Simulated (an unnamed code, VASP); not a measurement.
# YbCu4Ag: VASP beside the unnamed code, part 2 of 2

Wanted: the spread between two codes on one cell, functional and k mesh. The cell is taken from a series of runs on this material, whose earlier steps may have relaxed, scaled, displaced or heated it; both programs get it as it stands.

VASP 6.6.1 and the unnamed code.

So far: The structure; VASP: relaxation of cell and atoms, PBE.

## Step 3: unnamed code: relaxation of cell and atoms, PBE

Level of this step: the unnamed code beside VASP: Kohn-Sham DFT, plane waves, PBE (unnamed code).

The unnamed code runs on its default PAW (the set named soft_2) files.

The same cell, functional, mesh and smearing now go to the unnamed code, which takes its cutoff from its data sets.

input.yaml

```yaml
crystal:
  lattice:
    - [0.0, 3.547081, 3.547081]
    - [3.547081, 0.0, 3.547081]
    - [3.547081, 3.547081, 0.0]
  atoms:
    - { symbol: Yb, position: [0.0, 0.0, 0.0] }
    - { symbol: Cu, position: [0.37549567, 0.37549567, 0.37549567] }
    - { symbol: Cu, position: [0.873513, 0.37549567, 0.37549567] }
    - { symbol: Cu, position: [0.37549567, 0.37549567, 0.873513] }
    - { symbol: Cu, position: [0.37549567, 0.873513, 0.37549567] }
    - { symbol: Ag, position: [0.75, 0.75, 0.75] }
kpoints:
  mp_grid: { grid: [10, 10, 10] }
hamiltonian:
  xc: pbe
scf:
  occupations: { method: methfessel_paxton, width: 0.25 }
output:
  forces: true
  stress: true
  eigenvalues: true
relax:
  adjacent_minimum: "off"
  f_tol: 0.005
  max_steps: 60
  cell: { stress_tol: 0.03 }
```

Started as:

```
$ dft run input.yaml --threads 4 --pin off --max-ram 16384MiB --backend cpu --events-out ev --progress --plain --runs-dir out
```

Numbers of over 12 decimals in the logs are rounded to 6 here.

Log:

```text
Engine: dft, aarch64-unknown-linux-gnu
Pseudopotentials: kind: paw
Pseudopotential: Yb, paw, valence charge 24, recommended cutoff 420 eV (normal), Yb.paw
Pseudopotential: Cu, paw, valence charge 19, recommended cutoff 420 eV (normal), Cu.paw
Pseudopotential: Ag, paw, valence charge 19, recommended cutoff 420 eV (normal), Ag.paw
Functional definition: PBE
  parameter kappa = 0.804
  parameter beta = 0.066725
  exchange = pbe_x(kappa = kappa, mu = beta*pi^2/3)
  correlation = pbe_c(beta = beta)
Crystal: 6 atoms, lattice volume = 89.257 Å³
Basis set: ecut = 420 eV, 1807 PW (Γ), exchange–correlation on 72×72×72 points (8 copies of the dense FFT grid, shifted against one another)
Bands: 72, of which v1, the nominal top of the filled ones, is band 60 counted from 1 (59 counted from 0)
Symmetry: 24 space group operations
Space group: F-43m (ITA 216), of the structure as read, at distance tolerance 4.5e-5 Å
k-points: 47 of 1000 (time reversal used)
Non-local potential: Yb, projectors of the file, l = 0: 3, l = 1: 2, l = 2: 2, l = 3: 3
Non-local potential: Cu, projectors of the file, l = 0: 3, l = 1: 2, l = 2: 3, l = 3: 1
Non-local potential: Ag, projectors of the file, l = 0: 3, l = 1: 2, l = 2: 2, l = 3: 1
PAW form: soft (Blöchl's): semilocal exchange-correlation on the pseudo side does not see the compensation charge
PAW one-centre angular grid: Yb, 590 points (default); XC on 64 Gauss nodes
PAW one-centre angular grid: Cu, 590 points (default); XC on 64 Gauss nodes
PAW one-centre angular grid: Ag, 590 points (default); XC on 64 Gauss nodes
Initial density: superposition of atomic densities (chi_scale 0.1, normalization cell, long waves kept (reshape's long-wave potential 0.00 eV rms))
Initial wavefunctions: pseudopotential atomic-orbital guess
Functional: x = pbe(κ = 0.804, μ = 0.219515), c = pbe(β = 0.066725)
SCF iter   1: F=—  HF=-47893.220234 eV  |F-HF|=—  |Δ(HF+E_count)|=         —  Δρ=2.69e-1  dr2=4.71e1  ethr=3.10e-3  ⟨swp⟩=5.3  Hψ=13337  notcnv=0
preconditioner: auto → Kerker (q_TF=auto, 2.862 Å⁻¹)  [metal: Δε(μ)=0.023 eV  Ē_g=9.076 eV  σ=0.250 eV  W_gap=0.08  n_scr=26 (ndim 8)  ℏωp=34.5 eV  f_vac=0.000  D(μ)=3.92/eV (n_scr^D=26)]
SCF iter   2: F=—  HF=-47888.373168 eV  |F-HF|=—  |Δ(HF+E_count)|=    4.85e0  S|Δr|=    0.00e0  Δρ=8.78e-2  dr2=5.43e0  ethr=3.10e-3  ⟨swp⟩=3.0  Hψ=6618  notcnv=0  defer=259
SCF iter   3: F=—  HF=-47887.547928 eV  |F-HF|=—  |Δ(HF+E_count)|=   8.25e-1  S|Δr|=    0.00e0  Δρ=9.72e-2  dr2=7.41e0  ethr=3.10e-3  ⟨swp⟩=1.7  Hψ=3960  notcnv=0  defer=252
SCF iter   4: F=—  HF=-47887.242672 eV  |F-HF|=—  |Δ(HF+E_count)|=   3.05e-1  S|Δr|=    0.00e0  Δρ=4.05e-2  dr2=1.29e0  ethr=3.10e-3  ⟨swp⟩=1.3  Hψ=3405  notcnv=0  defer=252
SCF iter   5: F=—  HF=-47887.230194 eV  |F-HF|=—  |Δ(HF+E_count)|=   1.25e-2  S|Δr|=    0.00e0  Δρ=1.86e-2  dr2=3.13e-1  ethr=1.08e-3  ⟨swp⟩=2.0  Hψ=4624  notcnv=0  defer=247
SCF iter   6: F=—  HF=-47887.229761 eV  |F-HF|=—  |Δ(HF+E_count)|=   4.33e-4  S|Δr|=    0.00e0  Δρ=1.22e-2  dr2=1.36e-1  ethr=2.63e-4  ⟨swp⟩=2.0  Hψ=5556  notcnv=0  defer=247
SCF iter   7: F=—  HF=-47887.225967 eV  |F-HF|=—  |Δ(HF+E_count)|=   3.79e-3  S|Δr|=    0.00e0  Δρ=1.22e-3  dr2=5.24e-4  ethr=1.14e-4  ⟨swp⟩=1.1  Hψ=3155  notcnv=0  defer=247
SCF iter   8: F=—  HF=-47887.225673 eV  |F-HF|=—  |Δ(HF+E_count)|=   2.94e-4  S|Δr|=    0.00e0  Δρ=3.08e-3  dr2=8.95e-3  ethr=4.40e-7  ⟨swp⟩=2.7  Hψ=5992  notcnv=0  defer=247
SCF iter   9: F=—  HF=-47887.225694 eV  |F-HF|=—  |Δ(HF+E_count)|=   2.06e-5  S|Δr|=    0.00e0  Δρ=1.75e-3  dr2=2.33e-3  ethr=4.40e-7  ⟨swp⟩=2.0  Hψ=5059  notcnv=0  defer=247
SCF iter  10: F=—  HF=-47887.225656 eV  |F-HF|=—  |Δ(HF+E_count)|=   3.79e-5  S|Δr|=    0.00e0  Δρ=6.44e-4  dr2=3.30e-4  ethr=4.40e-7  ⟨swp⟩=1.1  Hψ=3195  notcnv=0  defer=247
SCF iter  11: F=—  HF=-47887.225650 eV  |F-HF|=—  |Δ(HF+E_count)|=   6.30e-6  S|Δr|=    0.00e0  Δρ=4.67e-5  dr2=1.45e-6  ethr=2.77e-7  ⟨swp⟩=1.5  Hψ=3209  notcnv=0  defer=247
SCF iter  12: F=—  HF=-47887.225648 eV  |F-HF|=—  |Δ(HF+E_count)|=   1.32e-6  S|Δr|=    0.00e0  Δρ=1.92e-5  dr2=2.66e-7  ethr=1.22e-9  ⟨swp⟩=2.3  Hψ=6014  notcnv=0  defer=247
SCF iter  13: F=-47887.225648 eV  HF=-47887.225648 eV  |F-HF|=9.95e-9  |Δ(HF+E_count)|=   4.42e-8  S|Δr|=    0.00e0  Δρ=2.32e-6  dr2=1.20e-8  ethr=8.40e-11  ⟨swp⟩=11.7  Hψ=18590  notcnv=0
SCF 1 converged in 13 iterations: F = -47887.225648 eV  dr2 = 1.20e-8
  greatest PAW one-centre occupation: 1.001 electrons in one spin orbital (limit 2), on the Ag atom at site 5 (counted from 0), in its partial waves of l = 0
relax step   1: F+E_penalty+E_count = -47887.22564839 eV  Δ(F+E_penalty+E_count) = +0.000e0 eV  max|allowed force component| = 2.861e-2 eV/Å  Δτ_max = 0.0000 Å  P = +2.918 GPa  Ω = 89.257 Å³  (13 SCF iters, dr2 threshold 1.00e-7 eV, accepted)
[...]
relax step   4: F+E_penalty+E_count = -47887.24759284 eV  Δ(F+E_penalty+E_count) = +2.033e-6 eV  max|allowed force component| = 2.610e-3 eV/Å  Δτ_max = 0.0003 Å  P = -0.005 GPa  Ω = 91.858 Å³  energy of the carried Pulay correction = -1.302e-3 eV  (7 SCF iters, dr2 threshold 1.99e-9 eV, accepted)
[...]
relax step   5: F+E_penalty+E_count = -47887.24877855 eV  Δ(F+E_penalty+E_count) = -1.186e-3 eV  max|allowed force component| = 2.611e-3 eV/Å  Δτ_max = 0.0000 Å  P = -0.019 GPa  Ω = 91.858 Å³  stress off target by 1.93e-2 GPa  SCF on the basis re-selected at this cell (its energy is not comparable with the rows above)  (9 SCF iters)
basis re-selected at this cell: Δ(F+E_penalty+E_count) = -1.186e-3 eV, ΔP = -0.014 GPa vs the last step (what re-selecting the basis moved, of the pressure what is left beyond the Pulay correction that the steps carried, after the strain that the cell walked since its last selection, with what the two solves' SCF thresholds leave and, on support functions, any second-order correction that the steps lacked; it is no m [...]
SCF converged after 9 iterations
Stability not checked: this state was not tested for a lower state beside it, because cold or Methfessel-Paxton smearing, or corrected tetrahedra, fill the levels in a way that the test cannot read (fill_not_monotonic; see scf.lower_state_search)
Free energy (F): -47887.248779 eV
Harris-Foulkes:  -47887.248779 eV  (|F-HF|=2.18e-11)
Internal energy: -47887.368103 eV  (E = F + TS)
E sigma→0 (E₀):  -47887.278610 eV
Entropy (-TS):   0.119324 eV (19.887 meV/atom)
Fermi energy:    16.094249 eV
--- Per-component energies (eV) ---
  E_band       = -1624.471752
  E_kinetic    = 2087.189086
  E_local      = -24739.117638  (includes V_loc(G=0)·N_el)
  E_nonlocal   = 2174.577809
  E_hartree    = 10923.057530
  E_xc         = -709.331409
  E_vxc        = -904.328796  (∫ρ·V_xc dr)
  E_paw        = -17899.152355  (= ΣΔE_a)
  E_vpaw       = -2088.908601  (= ΣTr[D̂ρ^β])
  E_aug_tail   = 0.001398  (compensation charges beyond the density's cutoff)
  E_ewald      = -19724.592524
  E_smearing   = 0.119324  (= −TS)
  E_closure    = -0.000000  (closes the sum)
  Σ components = -47887.248779   (vs F -47887.248779, Δ=0.00e0)
--- Forces (eV/Å), atoms counted from 1 ---
  atom   1  Yb     0.00000000    -0.00000000     0.00000000
  atom   2  Cu     0.00261113     0.00261113     0.00261113
  atom   3  Cu     0.00261113    -0.00261113    -0.00261113
  atom   4  Cu    -0.00261113    -0.00261113     0.00261113
  atom   5  Cu    -0.00261113     0.00261113    -0.00261113
  atom   6  Ag    -0.00000000     0.00000000    -0.00000000
  max |Σ_I F_I| component: 6.48e-17 eV/Å
--- Stress (GPa, compression-positive) ---
       -0.019268       0.000000       0.000000
        0.000000      -0.019268      -0.000000
        0.000000      -0.000000      -0.019268
  P = ⅓ Tr σ = -0.0193 GPa (-0.193 kbar)
--- Band table (eV; the first three rows and the last of 47) ---
  k-point 0: bands = [... 56 lower, 15.8619, 16.1044, 16.1044, 16.1044, 16.2177, 18.0639, 18.0639, 19.9151, ... 8 higher]
  k-point 1: bands = [... 56 lower, 15.8631, 15.9032, 16.1337, 16.1337, 16.4009, 18.0261, 18.0261, 19.9027, ... 8 higher]
  k-point 2: bands = [... 56 lower, 15.8609, 15.8662, 16.2219, 16.2219, 16.4713, 17.9845, 17.9845, 20.2156, ... 8 higher]
  k-point 46: bands = [... 56 lower, 15.8678, 15.8746, 15.8770, 15.8963, 17.4503, 18.5907, 18.8663, 19.2469, ... 8 higher]
--- Relaxed structure (4 steps of the walk, 4 accepted, 1 SCFs on fresh bases) ---
  F+E_penalty+E_count = -47887.24877855 eV   max|allowed force component| = 2.611e-3 eV/Å   (the final SCF, on the basis selected at the relaxed cell)
  cell:  # Å, volume = 91.8575 Å³
    - [0, 3.581197, 3.581197]
    - [3.581197, 0, 3.581197]
    - [3.581197, 3.581197, 0]
  atoms:
    - { symbol: Yb, position: [-1.6167191189421004e-17, -1.619775722872165e-17, -1.619775722872165e-17] }
    - { symbol: Cu, position: [0.375713, 0.375713, 0.375713] }
    - { symbol: Cu, position: [0.872860, 0.375713, 0.375713] }
    - { symbol: Cu, position: [0.375713, 0.375713, 0.872860] }
    - { symbol: Cu, position: [0.375713, 0.872860, 0.375713] }
    - { symbol: Ag, position: [0.75, 0.75, 0.75] }
```

Wall time 51 s (4 threads of Arm Neoverse V2, shared host); peak memory 0.62 GiB.

## Step 4: Side by side

Known differences besides the potentials themselves: VASP's second relaxation, with the basis of the relaxed cell, did not converge, so the first is compared; the data sets hold 119 valence electrons in the unnamed code (on its default PAW (the set named soft_2) files) and 79 in VASP; the cutoff is 420 eV in the unnamed code and 600 eV in VASP; the unnamed code adds a Pulay correction to the stress that steers its cell, VASP none. Total energies have different zeros and are not compared.

The two programs side by side:

```tsv
quantity	unnamed code	VASP	difference
volume (Å³)	91.86	92.27	-0.44 %
edge a after relaxation, in the typed setting (Å)	5.065	5.072	-0.15 %
```

## Step 5: Results

```yaml
difference_in_volume_relaxation_of_cell_and_atoms_pbe: -0.44 %
```

What this shows: The difference in volume is -0.44 % (relaxation of cell and atoms, PBE), within the 1.2 % picked in this series as the mark of a large difference, as far as the stopping tolerances let one tell. The data sets hold unlike numbers of valence electrons (119 in the unnamed code and 79 in VASP), so part of the differences may come from the potentials. VASP runs on this material, other cells and data sets included, that failed, so that no pair exists: relaxation of cell and atoms, PBE (timeout). How closely two codes agree says nothing of how well the functional describes the real material.

[Lines on the potential files, build, host, timing and source positions are cut from VASP's logs without a mark.]

[Logs are printed without paths, hosts, clocks, repeated set-up lines and the standing remarks that a program may print on its own settings, such as how far it seeks lower states.]

[Hosts, paths, dates, database ids (printed as entryN), source tags and the programs' standing remarks are cut or masked in the printed files.]

[VASP runs that did not converge can be left out without a line of their own.]
